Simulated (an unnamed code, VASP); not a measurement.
# Pd3PbC: VASP beside the unnamed code

Wanted: the spread between two codes on one cell, functional and k mesh. The cell is taken from a series of runs on this material, whose earlier steps may have relaxed, scaled, displaced or heated it; both programs get it as it stands.

Calculated with the unnamed code; plane waves, with VASP 6.6.1 beside it; PBEsol.

### Step 1. Set-up

Symmetry: Amm2, No. 38, orthorhombic system. The conventional cell has a = 4.216 Å, b = 5.985 Å, c = 5.961 Å, α = 90.00°, β = 90.00°, γ = 90.00°. Nearest to Pd lie 2 C at 2.11 Å and 8 Pd at 2.96 to 3.01 Å and 4 Pb at 2.97 to 2.99 Å. Nearest to Pd lie 2 C at 2.09 to 2.14 Å and 7 Pd at 2.93 to 3.01 Å and 4 Pb at 2.98 to 2.99 Å. Nearest to Pb lie 12 Pd at 2.97 to 2.99 Å. C has 6 Pd at 2.09 to 2.14 Å nearest. Farther neighbours are not listed.

Structure file:

```xyz
5
Lattice="4.2162 0.0000 0.0000 0.0000 2.9923 2.9807 0.0000 -2.9923 2.9807" Properties=species:S:1:pos:R:3 pbc="T T T"
Pd    0.0000    0.0000    2.9596
Pd    2.1081    1.4674    1.4934
Pd    2.1081   -1.4674    1.4934
Pb    0.0000    0.0000    5.9473
C     2.1081    0.0000    3.0481
```

### Step 2. VASP: zone-centre phonons, PBEsol

Second derivatives magnify differences that forces hide, and they need a tight electronic threshold.

Lines of VASP's logs that name or quote its potential files are left out.

File INCAR:

```
SYSTEM = Pd3PbC
PREC = Accurate
ENCUT = 600
EDIFF = 1E-08
NELM = 120
ISMEAR = 1
SIGMA = 0.2
LREAL = .FALSE.
ALGO = Normal
GGA = PS
NBANDS = 30
LASPH = .TRUE.
LORBIT = 11
LWAVE = .FALSE.
LCHARG = .FALSE.
ISIF = 2
IBRION = 8
GGA_COMPAT = .FALSE.
KPAR = 2
```

File POSCAR:

```
Pd3PbC
1.0
    4.2162238628      0.0000000000      0.0000000000
    0.0000000000      2.9923037527      2.9806945901
    0.0000000000     -2.9923037527      2.9806945901
Pd Pb C
3 1 1
Direct
    0.0000000000      0.4964635811      0.4964635811
    0.5000000000      0.4957142888      0.0053174231
    0.5000000000      0.0053174231      0.4957142888
    0.0000000000      0.9976389251      0.9976389251
    0.5000000000      0.5113053314      0.5113053314
```

File KPOINTS:

```
Automatic mesh
0
Gamma
8 8 8
0 0 0
```

PAW data sets: Pd, Pb_d and C (PBE family, release 64).

Run with:

```sh
$ mpirun -np 2 vasp_std
```

Numbers of over 12 decimals in the logs are rounded to 6 here.

The program printed:

```text
[banner, memory and clock lines left out]
running    2 mpi-ranks, on    1 nodes
 distrk:  each k-point on    1 cores,    2 groups
 distr:  one band on    1 cores,    1 groups

 POSCAR found type information on POSCAR PdPbC
 POSCAR found :  3 types and       5 ions
|                                                                             |
|               ----> ADVICE to this user running VASP <----                  |
|                                                                             |
|     You enforced a specific xc type in the INCAR file but a different       |
|     [... a line on the potential file left out ...]
|     I HOPE YOU KNOW WHAT YOU ARE DOING!                                     |
|                                                                             |

 LDA part: xc-table for (Slater+PW92), standard interpolation
 POSCAR, INCAR and KPOINTS ok, starting setup
 FFT: planning ... GRIDC
 FFT: planning ... GRID_SOFT
 FFT: planning ... GRID
 WAVECAR not read
 entering main loop
       N       E                     dE             d eps       ncg     rms          rms(c)
DAV:   1     0.476683314463E+03    0.47668E+03   -0.25577E+04  6300   0.200E+03
DAV:   2     0.622587288982E+01   -0.47046E+03   -0.44546E+03  6690   0.485E+02
DAV:   3    -0.314158972474E+02   -0.37642E+02   -0.35450E+02  7886   0.138E+02
DAV:   4    -0.328167183742E+02   -0.14008E+01   -0.13883E+01  7070   0.249E+01
DAV:   5    -0.328747797544E+02   -0.58061E-01   -0.58035E-01  8634   0.544E+00    0.198E+01
DAV:   6    -0.310447804815E+02    0.18300E+01   -0.87666E+00  8188   0.226E+01    0.795E+00
DAV:   7    -0.307876405074E+02    0.25714E+00   -0.12370E+00  7002   0.944E+00    0.601E+00
DAV:   8    -0.307595518655E+02    0.28089E-01   -0.30801E-01  7450   0.322E+00    0.841E-01
DAV:   9    -0.307431686575E+02    0.16383E-01   -0.23956E-02  7680   0.105E+00    0.295E-01
DAV:  10    -0.307425374009E+02    0.63126E-03   -0.10905E-02  7402   0.674E-01    0.154E-01
DAV:  11    -0.307425213997E+02    0.16001E-04   -0.45875E-04  7806   0.257E-01    0.557E-02
DAV:  12    -0.307425034137E+02    0.17986E-04   -0.74695E-05  7206   0.121E-01    0.324E-02
DAV:  13    -0.307424972776E+02    0.61360E-05   -0.17346E-05  9002   0.494E-02    0.151E-02
DAV:  14    -0.307424977221E+02   -0.44443E-06   -0.15422E-06  8208   0.132E-02    0.156E-03
DAV:  15    -0.307424977428E+02   -0.20768E-07   -0.14342E-07  7174   0.258E-03    0.771E-04
DAV:  16    -0.307424976932E+02    0.49672E-07   -0.76633E-09  4474   0.876E-04    0.122E-04
DAV:  17    -0.307424976898E+02    0.33606E-08   -0.22453E-09  3906   0.485E-04
   1 F= -.30742498E+02 E0= -.30744075E+02  d E =0.473254E-02
 Linear response reoptimize wavefunctions to high precision
DAV:   1    -0.307424976875E+02    0.22501E-08   -0.53696E-10  3966   0.211E-04
DAV:   2    -0.307424976876E+02   -0.67303E-10   -0.19124E-10  3750   0.140E-04
 Linear response DOF=          12
 Linear response progress:
  Degree of freedom:   1/ 12
       N       E                     dE             d eps       ncg     rms          rms(c)
RMM:   1    -0.268864528191E+00   -0.26886E+00   -0.30552E-01 15701   0.257E+00
RMM:   2    -0.256683014181E+00    0.12182E-01   -0.13586E-02 15693   0.728E-01    0.119E-01
RMM:   3    -0.256939519313E+00   -0.25651E-03   -0.22065E-03 15530   0.317E-01    0.664E-02
RMM:   4    -0.257181360426E+00   -0.24184E-03   -0.58299E-04 16025   0.144E-01    0.285E-02
RMM:   5    -0.257383531585E+00   -0.20217E-03   -0.87720E-05 15254   0.597E-02    0.646E-03
RMM:   6    -0.257406615079E+00   -0.23083E-04   -0.12767E-05 15770   0.222E-02    0.378E-03
RMM:   7    -0.257422075067E+00   -0.15460E-04   -0.18217E-06 15639   0.857E-03    0.198E-03
RMM:   8    -0.257445314434E+00   -0.23239E-04   -0.36532E-07 16167   0.318E-03    0.266E-04
RMM:   9    -0.257442068799E+00    0.32456E-05   -0.22123E-08 16224   0.129E-03    0.165E-04
RMM:  10    -0.257440848782E+00    0.12200E-05   -0.12775E-08 16745   0.551E-04    0.927E-05
RMM:  11    -0.257440689192E+00    0.15959E-06   -0.13181E-08 16812   0.284E-04    0.252E-05
RMM:  12    -0.257440901351E+00   -0.21216E-06   -0.18556E-08 16252   0.166E-04    0.891E-06
RMM:  13    -0.257440908804E+00   -0.74527E-08   -0.88530E-09 17222   0.119E-04    0.638E-06
 first order change of Fermi-energy   0.54604E-03
 force on displaced ion       1 direction 1 :  -8.548  -0.000  -0.002
 Linear response progress:
  Degree of freedom:   2/ 12
       N       E                     dE             d eps       ncg     rms          rms(c)
RMM:   1    -0.268031084195E+00   -0.26803E+00   -0.27881E-01 18012   0.261E+00
RMM:   2    -0.263430780932E+00    0.46003E-02   -0.18843E-02 18103   0.801E-01    0.120E-01
RMM:   3    -0.263662132076E+00   -0.23135E-03   -0.23810E-03 17404   0.315E-01    0.776E-02
[...]
RMM:  16    -0.260801936592E+00    0.63484E-08   -0.12705E-08 18316   0.896E-05    0.820E-07
 first order change of Fermi-energy  -0.58742E-01
 force on displaced ion       2 direction 3 :   0.000   3.088  -5.525
 Linear response progress:
  Degree of freedom:   7/ 12
       N       E                     dE             d eps       ncg     rms          rms(c)
RMM:   1    -0.334211728317E+00   -0.33421E+00   -0.11654E-01 12724   0.418E+00
RMM:   2    -0.335567874793E+00   -0.13561E-02   -0.10443E-02 13661   0.642E-01    0.424E-02
[...]
RMM:  14    -0.335161851242E+00   -0.20645E-07    0.97366E-10 19529   0.121E-04    0.262E-06
RMM:  15    -0.335161870827E+00   -0.19585E-07   -0.55299E-09 19799   0.916E-05    0.176E-06
RMM:  16    -0.335161872561E+00   -0.17333E-08   -0.20107E-09 17963   0.765E-05    0.648E-07
 first order change of Fermi-energy  -0.26922E-04
 force on displaced ion       4 direction 2 :   0.000  -4.393   0.000
 Linear response progress:
  Degree of freedom:   9/ 12
       N       E                     dE             d eps       ncg     rms          rms(c)
RMM:   1    -0.334205404951E+00   -0.33421E+00   -0.11501E-01  8984   0.423E+00
RMM:   2    -0.335648925238E+00   -0.14435E-02   -0.10201E-02  9610   0.652E-01    0.427E-02
RMM:   3    -0.335521381468E+00    0.12754E-03   -0.89362E-04 10812   0.180E-01    0.228E-02
RMM:   4    -0.335263673322E+00    0.25771E-03   -0.12628E-04 10838   0.770E-02    0.555E-03
RMM:   5    -0.335250500822E+00    0.13172E-04   -0.18383E-05 10644   0.315E-02    0.360E-03
RMM:   6    -0.335241141417E+00    0.93594E-05   -0.46055E-06 10527   0.148E-02    0.207E-03
RMM:   7    -0.335227447535E+00    0.13694E-04   -0.15878E-06 10977   0.803E-03    0.487E-04
RMM:   8    -0.335227353091E+00    0.94444E-07   -0.46248E-07 10741   0.398E-03    0.311E-04
RMM:   9    -0.335227917474E+00   -0.56438E-06   -0.16591E-07 11311   0.186E-03    0.166E-04
RMM:  10    -0.335227884525E+00    0.32949E-07   -0.69383E-08 11091   0.955E-04    0.664E-05
RMM:  11    -0.335228015393E+00   -0.13087E-06   -0.27935E-08 11395   0.516E-04    0.331E-05
RMM:  12    -0.335228276111E+00   -0.26072E-06   -0.18205E-08 11395   0.293E-04    0.124E-05
RMM:  13    -0.335228239664E+00    0.36447E-07   -0.13856E-08 11741   0.175E-04    0.745E-06
RMM:  14    -0.335228264101E+00   -0.24437E-07   -0.11510E-08 11943   0.123E-04    0.256E-06
RMM:  15    -0.335228269533E+00   -0.54314E-08   -0.97421E-09 11661   0.927E-05    0.155E-06
 first order change of Fermi-energy   0.43132E-01
 force on displaced ion       4 direction 3 :   0.000   0.000  -4.542
 Linear response progress:
  Degree of freedom:  10/ 12
       N       E                     dE             d eps       ncg     rms          rms(c)
RMM:   1    -0.120998197675E+00   -0.12100E+00    0.58260E-02 19255   0.133E+00
RMM:   2    -0.116794563520E+00    0.42036E-02   -0.58431E-03 15020   0.399E-01    0.127E-01
RMM:   3    -0.117009551105E+00   -0.21499E-03   -0.12477E-03 14563   0.206E-01    0.633E-02
RMM:   4    -0.117400748131E+00   -0.39120E-03   -0.60586E-04 15635   0.121E-01    0.180E-02
RMM:   5    -0.117342690100E+00    0.58058E-04   -0.77934E-05 14744   0.619E-02    0.756E-03
RMM:   6    -0.117375116704E+00   -0.32427E-04   -0.14743E-05 15027   0.268E-02    0.343E-03
RMM:   7    -0.117398395493E+00   -0.23279E-04   -0.50834E-06 15880   0.139E-02    0.200E-03
RMM:   8    -0.117390879916E+00    0.75156E-05   -0.86617E-07 15806   0.600E-03    0.565E-04
RMM:   9    -0.117388994358E+00    0.18856E-05   -0.14538E-07 16146   0.253E-03    0.430E-04
RMM:  10    -0.117389080167E+00   -0.85809E-07   -0.37281E-08 16372   0.109E-03    0.113E-04
RMM:  11    -0.117389074640E+00    0.55270E-08   -0.10546E-08 16388   0.478E-04    0.660E-05
 first order change of Fermi-energy  -0.31375E-04
 force on displaced ion       5 direction 1 :  -3.455   0.000  -0.002
 Linear response progress:
  Degree of freedom:  11/ 12
       N       E                     dE             d eps       ncg     rms          rms(c)
RMM:   1    -0.121497235510E+00   -0.12150E+00    0.53880E-02 22331   0.134E+00
RMM:   2    -0.116806791976E+00    0.46904E-02   -0.59447E-03 17027   0.415E-01    0.132E-01
RMM:   3    -0.117024319325E+00   -0.21753E-03   -0.12475E-03 16451   0.208E-01    0.695E-02
RMM:   4    -0.117406607621E+00   -0.38229E-03   -0.66367E-04 17527   0.131E-01    0.304E-02
RMM:   5    -0.117413389019E+00   -0.67814E-05   -0.89229E-05 17527   0.683E-02    0.159E-02
RMM:   6    -0.117354423836E+00    0.58965E-04   -0.48805E-05 16849   0.390E-02    0.538E-03
RMM:   7    -0.117413721753E+00   -0.59298E-04   -0.12396E-05 16044   0.218E-02    0.175E-03
RMM:   8    -0.117409283424E+00    0.44383E-05   -0.21102E-06 18143   0.944E-03    0.103E-03
RMM:   9    -0.117405058203E+00    0.42252E-05   -0.46706E-07 16730   0.475E-03    0.507E-04
RMM:  10    -0.117404753040E+00    0.30516E-06   -0.86646E-08 18442   0.198E-03    0.277E-04
RMM:  11    -0.117404279530E+00    0.47351E-06   -0.30579E-09 18517   0.876E-04    0.101E-04
RMM:  12    -0.117404319496E+00   -0.39966E-07   -0.11888E-08 18047   0.389E-04    0.783E-05
RMM:  13    -0.117404383624E+00   -0.64128E-07    0.25051E-08 18873   0.198E-04    0.283E-05
RMM:  14    -0.117404486345E+00   -0.10272E-06    0.71218E-09 19349   0.128E-04    0.121E-05
RMM:  15    -0.117404506867E+00   -0.20522E-07    0.16132E-08 17900   0.871E-05    0.681E-06
RMM:  16    -0.117404500225E+00    0.66424E-08    0.99886E-09 19261   0.713E-05    0.166E-06
 first order change of Fermi-energy   0.88473E-04
 force on displaced ion       5 direction 2 :   0.000  -3.685  -0.000
 Linear response progress:
  Degree of freedom:  12/ 12
       N       E                     dE             d eps       ncg     rms          rms(c)
RMM:   1    -0.120851314545E+00   -0.12085E+00    0.58482E-02 13774   0.134E+00
RMM:   2    -0.116719860375E+00    0.41315E-02   -0.58600E-03 10556   0.419E-01    0.128E-01
RMM:   3    -0.116936600142E+00   -0.21674E-03   -0.12512E-03 10019   0.214E-01    0.656E-02
RMM:   4    -0.117337373634E+00   -0.40077E-03   -0.68690E-04 10980   0.133E-01    0.231E-02
RMM:   5    -0.117326334679E+00    0.11039E-04   -0.76789E-05 10873   0.627E-02    0.155E-02
RMM:   6    -0.117277071814E+00    0.49263E-04   -0.35348E-05 10401   0.343E-02    0.584E-03
RMM:   7    -0.117314899462E+00   -0.37828E-04   -0.56733E-06 10458   0.170E-02    0.170E-03
RMM:   8    -0.117328065978E+00   -0.13167E-04   -0.22382E-06 10994   0.843E-03    0.131E-03
RMM:   9    -0.117320324928E+00    0.77411E-05   -0.34992E-07 10907   0.393E-03    0.354E-04
RMM:  10    -0.117319926896E+00    0.39803E-06   -0.64143E-08 11430   0.158E-03    0.243E-04
RMM:  11    -0.117319585652E+00    0.34124E-06   -0.24947E-08 11470   0.686E-04    0.511E-05
RMM:  12    -0.117319713525E+00   -0.12787E-06   -0.11377E-08 11438   0.312E-04    0.383E-05
RMM:  13    -0.117319718247E+00   -0.47224E-08   -0.48550E-09 11852   0.159E-04    0.141E-05
 first order change of Fermi-energy   0.16935E+00
 force on displaced ion       5 direction 3 :   0.000   0.000  -3.734
 Linear response finished
```

Hardware: 2 MPI ranks of Intel Xeon 6975P-C (Granite Rapids), shared host.

(Part 1 of 3 ends here.)

[Lines on the potential files, build, host, timing and source positions are cut from VASP's logs without a mark.]

[Logs are printed without paths, hosts, clocks, repeated set-up lines and the standing remarks that a program may print on its own settings, such as how far it seeks lower states.]

[Hosts, paths, dates, database ids (printed as entryN), source tags and the programs' standing remarks are cut or masked in the printed files.]

[VASP runs that did not converge can be left out without a line of their own.]
